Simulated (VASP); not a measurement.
# LiSi (Fd-3m) in VASP: notebook, part 2 of 2

VASP 6.6.1.

### Step 4. Single point, PBEsol

This run uses another cell than the first one, of 16.25 Å³/atom, 1.080 times its volume.

INCAR reads:

```
SYSTEM = LiSi
PREC     = Accurate       ! precision mode
ENCUT    = 750            ! plane-wave cutoff, eV
EDIFF    = 1E-6           ! SCF threshold, eV
ISMEAR   = -1             ! smearing method
SIGMA    = 0.1            ! smearing width, eV
LREAL    = .FALSE.        ! projectors in reciprocal space
LASPH    = .TRUE.         ! aspherical terms in the spheres
NELM     = 120            ! most SCF steps
ALGO     = Normal         ! electronic algorithm
ISIF     = 2              ! what is computed and relaxed
LWAVE    = .FALSE.        ! write WAVECAR
LCHARG   = .FALSE.        ! write CHGCAR
GGA      = PS             ! functional
NBANDS   = 15             ! bands
GGA_COMPAT= .FALSE.
```

KPOINTS reads:

```
regular mesh
0
G
  7 7 7
  0 0 0
```

POSCAR reads:

```
LiSi
1.0
    0.0000000000      3.1914358378      3.1914358378
    3.1914358378      0.0000000000      3.1914358378
    3.1914358378      3.1914358378      0.0000000000
Li Si
2 2
Direct
    0.5000000000      0.5000000000      0.5000000000
    0.7500000000      0.7500000000      0.7500000000
    0.2500000000      0.2500000000      0.2500000000
    0.0000000000      0.0000000000      0.0000000000
```

Potentials or basis: VASP PAW PBE potentials, release 64 (Li_sv, Si).

The run is started by

```console
$ cat potpaw_PBE.64/Li_sv/POTCAR potpaw_PBE.64/Si/POTCAR > POTCAR
$ mpirun -np 1 vasp_std > vasp.out
```

OUTCAR:

```text
SYSTEM = LiSi
   PREC = Accurate
   ENCUT = 750
   EDIFF = 1E-6
   ISMEAR = -1
   LREAL = .FALSE.
   LASPH = .TRUE.
   NELM = 120
   ISIF = 2
   GGA = PS

 ion  position               nearest neighbor table
   1  0.500  0.500  0.500-   3 2.76   3 2.76   3 2.76   3 2.76
   2  0.750  0.750  0.750-   4 2.76   4 2.76   4 2.76   4 2.76
   3  0.250  0.250  0.250-   4 2.76   4 2.76   4 2.76   1 2.76   1 2.76   1 2.76   4 2.76   1 2.76

   4  0.000  0.000  0.000-   2 2.76   2 2.76   2 2.76   3 2.76   3 2.76   3 2.76   3 2.76   2 2.76

  LATTYP: Found a face centered cubic cell.
 ALAT       =     6.3828716756

  Lattice vectors:

 A1 = (   0.0000000000,   3.1914358378,   3.1914358378)
 A2 = (   3.1914358378,   0.0000000000,   3.1914358378)
 A3 = (   3.1914358378,   3.1914358378,   0.0000000000)

Analysis of symmetry for initial positions (statically):
=====================================================================
 Subroutine PRICEL returns:
 Original cell was already a primitive cell.

 Routine SETGRP: Setting up the symmetry group for a
 face centered cubic supercell.

 Subroutine GETGRP returns: Found 48 space group operations
 (whereof 24 operations were pure point group operations)
 out of a pool of 48 trial point group operations.

The static configuration has the point symmetry T_d .
 The point group associated with its full space group is O_h .

Analysis of symmetry for dynamics (positions and initial velocities):
=====================================================================
 Subroutine PRICEL returns:
 Original cell was already a primitive cell.

 Routine SETGRP: Setting up the symmetry group for a
 face centered cubic supercell.

 Subroutine GETGRP returns: Found 48 space group operations
 (whereof 24 operations were pure point group operations)
 out of a pool of 48 trial point group operations.

The dynamic configuration has the point symmetry T_d .
 The point group associated with its full space group is O_h .

 Subroutine INISYM returns: Found 48 space group operations
 (whereof 24 operations are pure point group operations),
 and found     1 'primitive' translations

----------------------------------------------------------------------------------------

                                     Primitive cell

  volume of cell :      65.0112

  direct lattice vectors                    reciprocal lattice vectors
     0.000000000  3.191435838  3.191435838    -0.156669294  0.156669294  0.156669294
     3.191435838  0.000000000  3.191435838     0.156669294 -0.156669294  0.156669294
     3.191435838  3.191435838  0.000000000     0.156669294  0.156669294 -0.156669294

  length of vectors
     4.513371845  4.513371845  4.513371845     0.271359177  0.271359177  0.271359177

  position of ions in fractional coordinates (direct lattice)
     0.500000000  0.500000000  0.500000000
     0.750000000  0.750000000  0.750000000
     0.250000000  0.250000000  0.250000000
     0.000000000  0.000000000  0.000000000

  ion indices of the primitive-cell ions
   primitive index   ion index
                 1           1
                 2           2
                 3           3
                 4           4

[... 50 lines left out ...]
   total plane-waves  NPLWV =  64000
   dimension x,y,z NGX =    40 NGY =   40 NGZ =   40
   dimension x,y,z NGXF=    80 NGYF=   80 NGZF=   80
   ions per type =               2   2
   NGX,Y,Z   is equivalent  to a cutoff of  14.73, 14.73, 14.73 a.u.
   NGXF,Y,Z  is equivalent  to a cutoff of  29.47, 29.47, 29.47 a.u.
 SYSTEM =  LiSi
   PREC   = accura    normal or accurate (medium, high low for compatibility)
   ISTART =      0    job   : 0-new  1-cont  2-samecut
   ICHARG =      2    charge: 1-file 2-atom 10-const
   ISPIN  =      1    spin polarized calculation?
   LNONCOLLINEAR =      F non collinear calculations
   LSORBIT =      F    spin-orbit coupling
   LASPH  =      T    aspherical Exc in radial PAW
   ENCUT  =  750.0 eV  55.12 Ry    7.42 a.u.  10.08 10.08 10.08*2*pi/ulx,y,z
   NELM   =    120;   NELMIN=  2; NELMDL= -5     # of ELM steps
   EDIFF  = 0.1E-05   stopping-criterion for ELM
   LREAL  =      F    real-space projection
   EDIFFG = 0.1E-04   stopping-criterion for IOM
   NSW    =      0    number of steps for IOM
   IBRION =     -1    ionic relax: 0-MD 1-quasi-New 2-CG
   NFREE  =      0    steps in history (QN), initial steepest desc. (CG)
   ISIF   =      2    stress and relaxation
   ISYM   =      2    0-nonsym 1-usesym 2-fastsym
   POTIM  = 0.5000    time-step for ionic-motion
   TEBEG  =    0.0;   TEEND  =   0.0 temperature during run
   PSTRESS=    0.0 pullay stress
   NELECT =      14.0000    total number of electrons
   NUPDOWN=      -1.0000    fix difference up-down
   EMIN   =  10.00;   EMAX   =-10.00  energy-range for DOS
   EFERMI =   0.00;   METHOD = LEGACY
   ISMEAR =    -1;   SIGMA  =   0.10  broadening in eV -4-tet -1-fermi 0-gaus
   EFERMI_NEDOS =   21; number of points for ismear=-14 and -15
   IALGO  =     38    algorithm
   IMIX   =      4    mixing-type and parameters
     AMIX     =   0.40;   BMIX     =  1.00
     AMIX_MAG =   1.60;   BMIX_MAG =  1.00
  volume/ion in A,a.u.               =      16.25       109.68
  Fermi-wavevector in a.u.,A,eV,Ry     =   0.981269  1.854329 13.100897  0.962889
  Thomas-Fermi vector in A             =   2.112263
   LORBIT       =      0    0 simple, 1 ext, 2 COOP (PROOUT), +10 PAW based schemes
   GGA     = PS    functional components
   LHFCALC =     F    Hartree Fock is set to
   AEXX    =    0.0000 exact exchange contribution
   IVDW    =     0    specifies the selected vdW correction
   LEPSILON=     F    determine dielectric tensor
   LRPA    =     F    only Hartree local field effects (RPA)
 non-spin polarized calculation
  energy-cutoff  :      750.00
  volume of cell :       65.01
 maximum number of plane-waves:      3071
   NGX = 21   NGY = 21   NGZ = 21

 number of electron      14.0000003 magnetization

 Free energy of the ion-electron system (eV)
  ---------------------------------------------------
  ext. energy  EPLUGINS =         0.00000000
  ---------------------------------------------------
  free energy    TOTEN  =       -15.17760862 eV

  energy without entropy =      -15.08986355  energy(sigma->0) =      -15.13373609

 E-fermi :   5.0404     XC(G=0):  -9.2578

 val. band max:        5.0278048041   @ k =  -0.2857   0.4286   0.1429
 cond. band min:       5.0988529215   @ k =   0.4286   0.2857   0.1429
 fundamental gap:      0.0710481174
 Fermi energy:         5.0404089882

 k-point     1 :       0.0000    0.0000    0.0000
  band No.  band energies     occupation
      1     -40.8570      2.00000
      2     -40.8175      2.00000
      3      -5.5854      2.00000
      4       3.0071      2.00000
      5       3.8549      1.99999
      6       3.8549      1.99999
      7       3.8549      1.99999
      8       4.9602      1.38074
      9       4.9602      1.38074
     10       4.9602      1.38074
     11       9.1463      0.00000
     12       9.1463      0.00000
     13       9.1463      0.00000
     14       9.3430      0.00000
[... 329 lines left out ...]
      2     -40.8343      2.00000
      3      -3.2832      2.00000
      4      -2.4764      2.00000
      5       0.6529      2.00000
      6       1.3165      2.00000
      7       5.0278      1.06294
      8       6.4134      0.00000
      9       7.4945      0.00000
     10       7.6620      0.00000
     11       9.9487      0.00000
     12      10.2628      0.00000
     13      12.1233      0.00000
     14      12.2644      0.00000
     15      14.2330      0.00000

------------------------ aborting loop because EDIFF is reached ----------------------------------------

  FORCE on cell =-STRESS in cart. coord.  units (eV):
  Direction    XX          YY          ZZ          XY          YZ          ZX
  --------------------------------------------------------------------------------------
  -------------------------------------------------------------------------------------
  Total       -1.6156199     -1.6156199     -1.6156199     -0.0000000      0.0000000      0.0000000
  in kB      -39.8163479    -39.8163479    -39.8163479     -0.0000000      0.0000000      0.0000000
  external PRESSURE =     -39.8163479 kB  Pullay stress =       0.0000000 kB

 VOLUME and BASIS-vectors are now :
 -----------------------------------------------------------------------------
  energy-cutoff  :      750.00
  volume of cell :       65.01
      direct lattice vectors                 reciprocal lattice vectors
     0.000000000  3.191435838  3.191435838    -0.156669294  0.156669294  0.156669294
     3.191435838  0.000000000  3.191435838     0.156669294 -0.156669294  0.156669294
     3.191435838  3.191435838  0.000000000     0.156669294  0.156669294 -0.156669294

 POSITION                                       TOTAL-FORCE (eV/Angst)
 -----------------------------------------------------------------------------------
      3.19144      3.19144      3.19144         0.000000      0.000000      0.000000
      4.78715      4.78715      4.78715        -0.000000     -0.000000     -0.000000
      1.59572      1.59572      1.59572        -0.000000     -0.000000     -0.000000
      0.00000      0.00000      0.00000         0.000000      0.000000      0.000000
 -----------------------------------------------------------------------------------
    total drift:                               -0.000000     -0.000000      0.000000

  FREE ENERGIE OF THE ION-ELECTRON SYSTEM (eV)
  ---------------------------------------------------
  free  energy   TOTEN  =       -15.1776086180 eV

  energy  without entropy=      -15.0898635529  energy(sigma->0) =      -15.13373609
```

It took 19 s on 1 thread of Intel Xeon Platinum 8375C at 2.90GHz (Ice Lake), shared host; peak memory 0.23 GiB.

Results:

| Property | Result |
| --- | --- |
| Free energy | -15.1776 eV |
| Pressure | -4.0 GPa |
| Band gap on the k mesh | zero (band 7 reaches 5.10 eV, above the bottom of band 8 at 4.24 eV) |

Levels at points of the mesh, in eV from the Fermi level:
| k point | band 3 | band 4 | band 5 | band 6 | band 7 | band 8 | band 9 | band 10 | band 11 | band 12 |
| --- | --- | --- | --- | --- | --- | --- | --- | --- | --- | --- |
| (0.00, 0.00, 0.00) | -10.63 | -2.03 | -1.19 | -1.19 | -1.19 | -0.08 | -0.08 | -0.08 | 4.11 | 4.11 |

Caveat: the PAW data sets were made with another functional, which shifts forces and pressure a little.

### Step 5. Single point, PBEsol

This run uses another cell than the first one, of 16.85 Å³/atom, 1.120 times its volume.

INCAR reads:

```
SYSTEM = LiSi
ALGO = Normal
EDIFF = 1E-6
ENCUT = 750
GGA = PS
GGA_COMPAT = .False.
ISIF = 2
ISMEAR = -1
LASPH = .True.
LCHARG = .False.
LREAL = .False.
LWAVE = .False.
NBANDS = 15
NELM = 120
PREC = Accurate
SIGMA = 0.1
```

KPOINTS reads:

```
k-points
0
Gamma
  7 7 7
  0 0 0
```

POSCAR reads:

```
LiSi
1.0
    0.0000000000      3.2303596231      3.2303596231
    3.2303596231      0.0000000000      3.2303596231
    3.2303596231      3.2303596231      0.0000000000
Li Si
2 2
Direct
    0.5000000000      0.5000000000      0.5000000000
    0.7500000000      0.7500000000      0.7500000000
    0.2500000000      0.2500000000      0.2500000000
    0.0000000000      0.0000000000      0.0000000000
```

The run is started by

```console
$ cat potpaw_PBE.64/Li_sv/POTCAR potpaw_PBE.64/Si/POTCAR > POTCAR
$ mpirun -np 1 vasp_std > vasp.out
```

It took 23 s on 1 thread of Intel Xeon Platinum 8375C at 2.90GHz (Ice Lake), shared host; peak memory 0.24 GiB.

It converged, with:

| Item | Value |
| --- | --- |
| Free energy | -15.1113 eV |
| Pressure | -5.0 GPa |
| Band gap on the k mesh | zero (band 7 reaches 4.77 eV, above the bottom of band 8 at 3.96 eV) |

Levels at points of the mesh, in eV from the Fermi level:
```
           k point  band 4  band 5  band 6  band 7  band 8  band 9  band 10  band 11
(0.00, 0.00, 0.00)   -2.23   -1.12   -1.12   -1.12   -0.02   -0.02    -0.02     4.08
```

Caveat: the PAW data sets were made with another functional, which shifts forces and pressure a little.

### Step 6. The runs side by side

| cell | gap on the mesh (eV) | pressure (GPa) |
| --- | --- | --- |
| a = 4.399 Å, angles 60.0°, 4 atoms | none | -1.4 |
| a = 4.457 Å, angles 60.0°, 4 atoms | none | -2.8 |
| a = 4.513 Å, angles 60.0°, 4 atoms | none | -4.0 |
| a = 4.568 Å, angles 60.0°, 4 atoms | none | -5.0 |

Alike in all rows: task single point; level PBEsol; potentials or basis VASP PAW PBE potentials, release 64 (Li_sv, Si); no spin polarisation; k mesh 7 × 7 × 7; cutoff (eV) 750; smearing fermi-dirac 0.1 eV.

Caveats: the PAW data sets were made with another functional, which shifts forces and pressure a little.

Absolute energies hang on the potentials; compare differences alone.
